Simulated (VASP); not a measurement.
# Re2C (P6_3/mmc) in VASP: further runs, part 2 of 2

VASP 6.6.1. Earlier steps stand in the parts before.

## (4) Single point, PBEsol (10.71 Å³/atom)

This run uses another cell than the first one, of 10.71 Å³/atom.

INCAR

```
SYSTEM = Re2C
ALGO = Normal ; EDIFF = 1E-7
ENCUT = 520 ; GGA = PS
ISIF = 2 ; ISMEAR = 0
LASPH = .TRUE. ; LCHARG = .FALSE.
LREAL = .FALSE. ; LWAVE = .FALSE.
NBANDS = 27 ; NELM = 100
PREC = Accurate ; SIGMA = 0.1
```

KPOINTS

```
k-points
0
G
  12 12 4
  0 0 0
```

POSCAR

```
Re2C
1.0
    2.7718617117      0.0000000000      0.0000000000
   -1.3859308558      2.4005026581      0.0000000000
    0.0000000000      0.0000000000      9.6558168602
Re C
4 2
Direct
    0.3333333333      0.6666666667      0.6081065638
    0.6666666667      0.3333333333      0.1081065638
    0.6666666667      0.3333333333      0.3918934362
    0.3333333333      0.6666666667      0.8918934362
    0.3333333333      0.6666666667      0.2500000000
    0.6666666667      0.3333333333      0.7500000000
```

Potentials or basis: VASP PAW PBE potentials, release 64 (Re, C).

Command:

```
> cat potpaw_PBE.64/Re/POTCAR potpaw_PBE.64/C/POTCAR > POTCAR
> mpirun -np 1 vasp_std > vasp.out
```

OUTCAR:

```text
SYSTEM = Re2C
   EDIFF = 1E-7
   ENCUT = 520
   GGA = PS
   ISIF = 2
   ISMEAR = 0
   LASPH = .TRUE.
   LREAL = .FALSE.
   NELM = 100
   PREC = Accurate

 ion  position               nearest neighbor table
   1  0.333  0.667  0.608-   6 2.11   6 2.11   6 2.11   3 2.63   3 2.63   3 2.63   4 2.74
   2  0.667  0.333  0.108-   5 2.11   5 2.11   5 2.11   4 2.63   4 2.63   4 2.63   3 2.74
   3  0.667  0.333  0.392-   5 2.11   5 2.11   5 2.11   1 2.63   1 2.63   1 2.63   2 2.74
   4  0.333  0.667  0.892-   6 2.11   6 2.11   6 2.11   2 2.63   2 2.63   2 2.63   1 2.74
   5  0.333  0.667  0.250-   2 2.11   3 2.11   2 2.11   3 2.11   2 2.11   3 2.11
   6  0.667  0.333  0.750-   1 2.11   4 2.11   1 2.11   4 2.11   1 2.11   4 2.11

  LATTYP: Found a hexagonal cell.
 ALAT       =     2.7718617117
 C/A-ratio  =     3.4835131996

  Lattice vectors:

 A1 = (   2.7718617117,   0.0000000000,   0.0000000000)
 A2 = (  -1.3859308558,   2.4005026581,   0.0000000000)
 A3 = (   0.0000000000,   0.0000000000,   9.6558168602)

Analysis of symmetry for initial positions (statically):
=====================================================================
 Subroutine PRICEL returns:
 Original cell was already a primitive cell.

 Routine SETGRP: Setting up the symmetry group for a
 hexagonal supercell.

 Subroutine GETGRP returns: Found 24 space group operations
 (whereof 12 operations were pure point group operations)
 out of a pool of 24 trial point group operations.

The static configuration has the point symmetry D_3d.
 The point group associated with its full space group is D_6h.

Analysis of symmetry for dynamics (positions and initial velocities):
=====================================================================
 Subroutine PRICEL returns:
[... 137 lines left out ...]
     AMIX     =   0.40;   BMIX     =  1.00
     AMIX_MAG =   1.60;   BMIX_MAG =  1.00
  volume/ion in A,a.u.               =      10.71        72.26
  Fermi-wavevector in a.u.,A,eV,Ry     =   1.349651  2.550470 24.783790  1.821557
  Thomas-Fermi vector in A             =   2.477220
   LORBIT       =      0    0 simple, 1 ext, 2 COOP (PROOUT), +10 PAW based schemes
   GGA     = PS    functional components
   LHFCALC =     F    Hartree Fock is set to
   AEXX    =    0.0000 exact exchange contribution
   IVDW    =     0    specifies the selected vdW correction
   LEPSILON=     F    determine dielectric tensor
   LRPA    =     F    only Hartree local field effects (RPA)
 non-spin polarized calculation
 Gauss-broadening in eV      SIGMA  =   0.10
  energy-cutoff  :      520.00
  volume of cell :       64.25
 maximum number of plane-waves:      1750
 NGX is ok and might be reduce to    24
   NGX = 11   NGY = 11   NGZ = 35

 number of electron      36.0000002 magnetization

 Free energy of the ion-electron system (eV)
  ---------------------------------------------------
  ext. energy  EPLUGINS =         0.00000000
  ---------------------------------------------------
  free energy    TOTEN  =       -72.88621365 eV

  energy without entropy =      -72.88214240  energy(sigma->0) =      -72.88417803

 E-fermi :   9.7040     XC(G=0): -14.2721

 val. band max:        9.6722863265   @ k =   0.2500   0.2500   0.2500
 cond. band min:       9.7851341202   @ k =   0.2500   0.0000   0.5000
 fundamental gap:      0.1128477937
 Fermi energy:         9.7039537751

 k-point     1 :       0.0000    0.0000    0.0000
  band No.  band energies     occupation
      1      -5.4777      2.00000
      2      -4.7033      2.00000
      3      -0.5703      2.00000
      4       0.6700      2.00000
      5       3.0715      2.00000
      6       3.9294      2.00000
[... 709 lines left out ...]
     26      14.7803      0.00000
     27      15.6825      0.00000

 [... further k-points ...]

------------------------ aborting loop because EDIFF is reached ----------------------------------------

  FORCE on cell =-STRESS in cart. coord.  units (eV):
  Direction    XX          YY          ZZ          XY          YZ          ZX
  --------------------------------------------------------------------------------------
  -------------------------------------------------------------------------------------
  Total       13.3667800     13.3667800     13.5614600      0.0000000      0.0000000      0.0000000
  in kB      333.3301621    333.3301621    338.1849359      0.0000000      0.0000000      0.0000000
  external PRESSURE =     334.9484200 kB  Pullay stress =       0.0000000 kB

 VOLUME and BASIS-vectors are now :
 -----------------------------------------------------------------------------
  energy-cutoff  :      520.00
  volume of cell :       64.25
      direct lattice vectors                 reciprocal lattice vectors
     2.771861712  0.000000000  0.000000000     0.360768359  0.208289709  0.000000000
    -1.385930856  2.400502658  0.000000000     0.000000000  0.416579418  0.000000000
     0.000000000  0.000000000  9.655816860     0.000000000  0.000000000  0.103564516

 POSITION                                       TOTAL-FORCE (eV/Angst)
 -----------------------------------------------------------------------------------
     -0.00000      1.60034      5.87177        -0.000000     -0.000000     -0.228674
      1.38593      0.80017      1.04386        -0.000000      0.000000     -0.228674
      1.38593      0.80017      3.78405         0.000000      0.000000      0.228674
     -0.00000      1.60034      8.61196         0.000000     -0.000000      0.228674
     -0.00000      1.60034      2.41395        -0.000000      0.000000      0.000000
      1.38593      0.80017      7.24186        -0.000000      0.000000      0.000000
 -----------------------------------------------------------------------------------
    total drift:                               -0.000000      0.000000     -0.000000

  FREE ENERGIE OF THE ION-ELECTRON SYSTEM (eV)
  ---------------------------------------------------
  free  energy   TOTEN  =       -72.8862136535 eV

  energy  without entropy=      -72.8821423985  energy(sigma->0) =      -72.88417803
```

OSZICAR:

```text
N       E                     dE             d eps       ncg     rms          rms(c)
DAV:   1     0.248848487330E+03    0.24885E+03   -0.16098E+04  5688   0.168E+03
DAV:   2    -0.366891020551E+02   -0.28554E+03   -0.25850E+03  5868   0.686E+02
DAV:   3    -0.756193945295E+02   -0.38930E+02   -0.35227E+02  5857   0.374E+02
DAV:   4    -0.791405714242E+02   -0.35212E+01   -0.33441E+01  5281   0.977E+01
DAV:   5    -0.794797755463E+02   -0.33920E+00   -0.33092E+00  5516   0.181E+01    0.927E+01
DAV:   6    -0.736157100993E+02    0.58641E+01   -0.22244E+01  6129   0.719E+01    0.325E+01
DAV:   7    -0.730033450118E+02    0.61237E+00   -0.54249E+00  5088   0.208E+01    0.137E+01
DAV:   8    -0.729070468247E+02    0.96298E-01   -0.48777E-01  5196   0.125E+01    0.586E-01
DAV:   9    -0.728884809446E+02    0.18566E-01   -0.10043E-01  5531   0.359E+00    0.784E-01
DAV:  10    -0.728864989515E+02    0.19820E-02   -0.13547E-02  5244   0.187E+00    0.599E-01
DAV:  11    -0.728862784878E+02    0.22046E-03   -0.19805E-03  5956   0.541E-01    0.795E-02
DAV:  12    -0.728862287827E+02    0.49705E-04   -0.79378E-04  5332   0.379E-01    0.909E-02
DAV:  13    -0.728862196081E+02    0.91746E-05   -0.39577E-05  5364   0.103E-01    0.524E-02
DAV:  14    -0.728862135938E+02    0.60143E-05   -0.22938E-05  5900   0.465E-02    0.381E-03
DAV:  15    -0.728862137356E+02   -0.14178E-06   -0.18993E-06  4908   0.169E-02    0.873E-03
DAV:  16    -0.728862136316E+02    0.10399E-06   -0.16968E-07  3324   0.106E-02    0.230E-03
DAV:  17    -0.728862136535E+02   -0.21918E-07   -0.90976E-08  2972   0.580E-03
   1 F= -.72886214E+02 E0= -.72884178E+02  d E =-.407125E-02
```

stdout:

```text
POSCAR found type information on POSCAR ReC
 POSCAR found :  2 types and       6 ions
 scaLAPACK will be used
 -----------------------------------------------------------------------------
|                                                                             |
|                                                                             |
|     You enforced a specific xc type in the INCAR file but a different       |
|     I HOPE YOU KNOW WHAT YOU ARE DOING!                                     |
|                                                                             |
 -----------------------------------------------------------------------------

 LDA part: xc-table for (Slater+PW92), standard interpolation
 POSCAR, INCAR and KPOINTS ok, starting setup
 FFT: planning ... GRIDC
 FFT: planning ... GRID_SOFT
 FFT: planning ... GRID
 WAVECAR not read
 entering main loop
```

Wall time 2.8 min (1 thread of Oxide Virtual Turin-like, shared host); peak memory 0.21 GiB.

What came out:

```
Free energy            : -72.8862 eV
Pressure               : 33.5 GPa
Largest force          : 0.229 eV/Å
Band gap on the k mesh : zero (bands 18 and 19 overlap by 3.67 eV)
```

Forces in eV/Å, atoms in the order of the input:
```
Re   0.000  0.000 -0.229
Re   0.000  0.000 -0.229
Re   0.000  0.000  0.229
Re   0.000  0.000  0.229
C    0.000  0.000  0.000
C    0.000  0.000  0.000
```

Stress tensor (GPa, compression positive):
```
33.33  0.00  0.00
 0.00 33.33  0.00
 0.00  0.00 33.82
```

Levels at points of the mesh, in eV from the Fermi level:
```
           k point  band 14  band 15  band 16  band 17  band 18  band 19  band 20  band 21  band 22  band 23
(0.00, 0.00, 0.00)    -2.17    -2.17    -2.10    -2.10    -1.97     0.21     0.43     0.43     0.61     0.61
(0.50, 0.00, 0.00)    -1.66    -1.58    -1.02    -0.16     2.10     2.27     3.16     3.47     3.56     3.77
(0.00, 0.00, 0.50)    -2.35    -2.35    -2.35    -1.20    -1.20    -1.20    -1.20     0.89     0.89     2.12
(0.50, 0.00, 0.50)    -2.72    -0.71    -0.71    -0.16    -0.16     3.01     3.01     3.60     3.60     4.16
```

Caveat: the cell stands under pressure; the PAW data sets were made with another functional, which shifts forces and pressure a little; spin-orbit coupling is left out, which moves the levels of the heavy elements.

## (5) Single point, PBEsol (11.05 Å³/atom)

This run uses another cell than the first one, of 11.05 Å³/atom.

INCAR

```
SYSTEM = Re2C
PREC = Accurate
ENCUT = 520
EDIFF = 1E-6
ISMEAR = 0
SIGMA = 0.1
LREAL = .False.
LASPH = .True.
NELM = 60
ALGO = Normal
ISIF = 2
LWAVE = .False.
LCHARG = .False.
GGA = PS
NBANDS = 27
```

KPOINTS

```
Automatic mesh
0
Gamma
  12 12 4
  0 0 0
```

POSCAR

```
Re2C
1.0
    2.8035815587      0.0000000000      0.0000000000
   -1.4017907794      2.4279728515      0.0000000000
    0.0000000000      0.0000000000      9.7397908356
Re C
4 2
Direct
    0.3333333333      0.6666666667      0.6082375130
    0.6666666667      0.3333333333      0.1082375130
    0.6666666667      0.3333333333      0.3917624870
    0.3333333333      0.6666666667      0.8917624870
    0.3333333333      0.6666666667      0.2500000000
    0.6666666667      0.3333333333      0.7500000000
```

Command:

```
> cat potpaw_PBE.64/Re/POTCAR potpaw_PBE.64/C/POTCAR > POTCAR
> mpirun -np 1 vasp_std > vasp.out
```

Run time: 2.6 min. Hardware: 1 thread of Oxide Virtual Turin-like, shared host; peak memory 0.21 GiB.

Results (log left out):

| Quantity | Value |
| --- | --- |
| Free energy | -73.2024 eV |
| Pressure | 16.4 GPa |
| Largest force | 0.200 eV/Å |
| Band gap on the k mesh | zero (bands 18 and 19 overlap by 3.49 eV) |

Forces on the atoms (eV/Å):
```
Re   0.000  0.000 -0.200
Re   0.000  0.000 -0.200
Re   0.000  0.000  0.200
Re   0.000  0.000  0.200
C    0.000  0.000  0.000
C    0.000  0.000  0.000
```

Stress tensor (GPa, compression positive):
```
16.24  0.00  0.00
 0.00 16.24  0.00
 0.00  0.00 16.61
```

Levels at points of the mesh, in eV from the Fermi level:
```tsv
k point	band 14	band 15	band 16	band 17	band 18	band 19	band 20	band 21	band 22	band 23
(0.00, 0.00, 0.00)	-2.09	-2.09	-2.01	-2.01	-1.92	0.28	0.40	0.40	0.58	0.58
(0.50, 0.00, 0.00)	-1.65	-1.51	-1.01	-0.17	1.99	2.16	2.99	3.28	3.43	3.57
(0.00, 0.00, 0.50)	-2.25	-2.25	-2.25	-1.16	-1.16	-1.16	-1.16	0.94	0.94	2.02
(0.50, 0.00, 0.50)	-2.66	-0.70	-0.70	-0.16	-0.16	2.84	2.84	3.40	3.40	3.96
```

Caveat: the cell stands under pressure; the PAW data sets were made with another functional, which shifts forces and pressure a little; spin-orbit coupling is left out, which moves the levels of the heavy elements.

## (6) Single point, PBEsol

This run uses another cell than the first one, of 11.39 Å³/atom.

INCAR

```
  ALGO = Normal
  EDIFF = 1E-6
  ENCUT = 520
  GGA = PS
  ISIF = 2
  ISMEAR = 0
  LASPH = True
  LCHARG = True
  LELF = True
  LREAL = False
  LVHAR = True
  LWAVE = False
  NBANDS = 27
  NELM = 100
  PREC = Accurate
  SIGMA = 0.1
```

KPOINTS

```
k-points
0
Gamma
  12 12 4
```

POSCAR

```
Re2C
1.0
    2.8348152229      0.0000000000      0.0000000000
   -1.4174076114      2.4550219981      0.0000000000
    0.0000000000      0.0000000000      9.8209787857
Re C
4 2
Direct
    0.3333333333      0.6666666667      0.6083709098
    0.6666666667      0.3333333333      0.1083709098
    0.6666666667      0.3333333333      0.3916290902
    0.3333333333      0.6666666667      0.8916290902
    0.3333333333      0.6666666667      0.2500000000
    0.6666666667      0.3333333333      0.7500000000
```

Potentials or basis: VASP PAW PBE potentials, release 64 (Re, C).

Command:

```
> cat potpaw_PBE.64/Re/POTCAR potpaw_PBE.64/C/POTCAR > POTCAR
> mpirun -np 1 vasp_std > vasp.out
```

Run time: 3.6 min. Hardware: 1 thread of Oxide Virtual Turin-like, shared host; peak memory 0.22 GiB.

Results (log left out):

| Property | Result |
| --- | --- |
| Free energy | -73.3168 eV |
| Pressure | 1.9 GPa |
| Largest force | 0.172 eV/Å |
| Band gap on the k mesh | zero (bands 18 and 19 overlap by 3.32 eV) |

Forces in eV/Å, atoms in the order of the input:
```
Re   0.000  0.000 -0.172
Re   0.000  0.000 -0.172
Re   0.000  0.000  0.172
Re   0.000  0.000  0.172
C    0.000  0.000  0.000
C    0.000  0.000  0.000
```

Stress tensor (GPa, compression positive):
```
1.76 0.00 0.00
0.00 1.76 0.00
0.00 0.00 2.06
```

Levels at points of the mesh, in eV from the Fermi level:
| k point | band 16 | band 17 | band 18 | band 19 | band 20 | band 21 |
| --- | --- | --- | --- | --- | --- | --- |
| (0.00, 0.00, 0.00) | -1.92 | -1.92 | -1.87 | 0.34 | 0.38 | 0.38 |
| (0.50, 0.00, 0.00) | -1.01 | -0.17 | 1.89 | 2.06 | 2.82 | 3.10 |
| (0.00, 0.00, 0.50) | -2.15 | -1.11 | -1.11 | -1.11 | -1.11 | 0.98 |
| (0.50, 0.00, 0.50) | -0.69 | -0.15 | -0.15 | 2.68 | 2.68 | 3.22 |

Caveat: the PAW data sets were made with another functional, which shifts forces and pressure a little; spin-orbit coupling is left out, which moves the levels of the heavy elements.

## (7) The runs side by side

| task | cell | cutoff (eV) | gap on the mesh (eV) | pressure (GPa) | largest force (eV/Å) |
| --- | --- | --- | --- | --- | --- |
| relaxation of shape and atoms at fixed volume | relaxed from a = 2.863, b = 2.863, c = 9.918 Å, angles 90.0, 90.0, 120.0°, 6 atoms, atomic positions A | 600 | none | -10.5 | 0.01 |
| relaxation of shape and atoms at fixed volume | relaxed from a = 2.893, b = 2.893, c = 9.995 Å, angles 90.0, 90.0, 120.0°, 6 atoms, atomic positions B | 600 | none | -20.8 | - |
| single point | a = 2.772, b = 2.772, c = 9.656 Å, angles 90.0, 90.0, 120.0°, 6 atoms, atomic positions C | 520 | none | 33.5 | 0.23 |
| single point | a = 2.804, b = 2.804, c = 9.740 Å, angles 90.0, 90.0, 120.0°, 6 atoms, atomic positions D | 520 | none | 16.4 | 0.20 |
| single point | a = 2.835, b = 2.835, c = 9.821 Å, angles 90.0, 90.0, 120.0°, 6 atoms, atomic positions A | 520 | none | 1.9 | 0.17 |

Alike in all rows: level PBEsol; potentials or basis VASP PAW PBE potentials, release 64 (Re, C); no spin polarisation; k mesh 12 × 12 × 4; smearing gaussian 0.1 eV.

Caveats: the PAW data sets were made with another functional, which shifts forces and pressure a little; spin-orbit coupling is left out, which moves the levels of the heavy elements; the cell stands under pressure (at least some runs).

Absolute energies hang on the potentials; compare differences alone.

The gap in the log of VASP goes by the Fermi energy; the results here count the filled bands.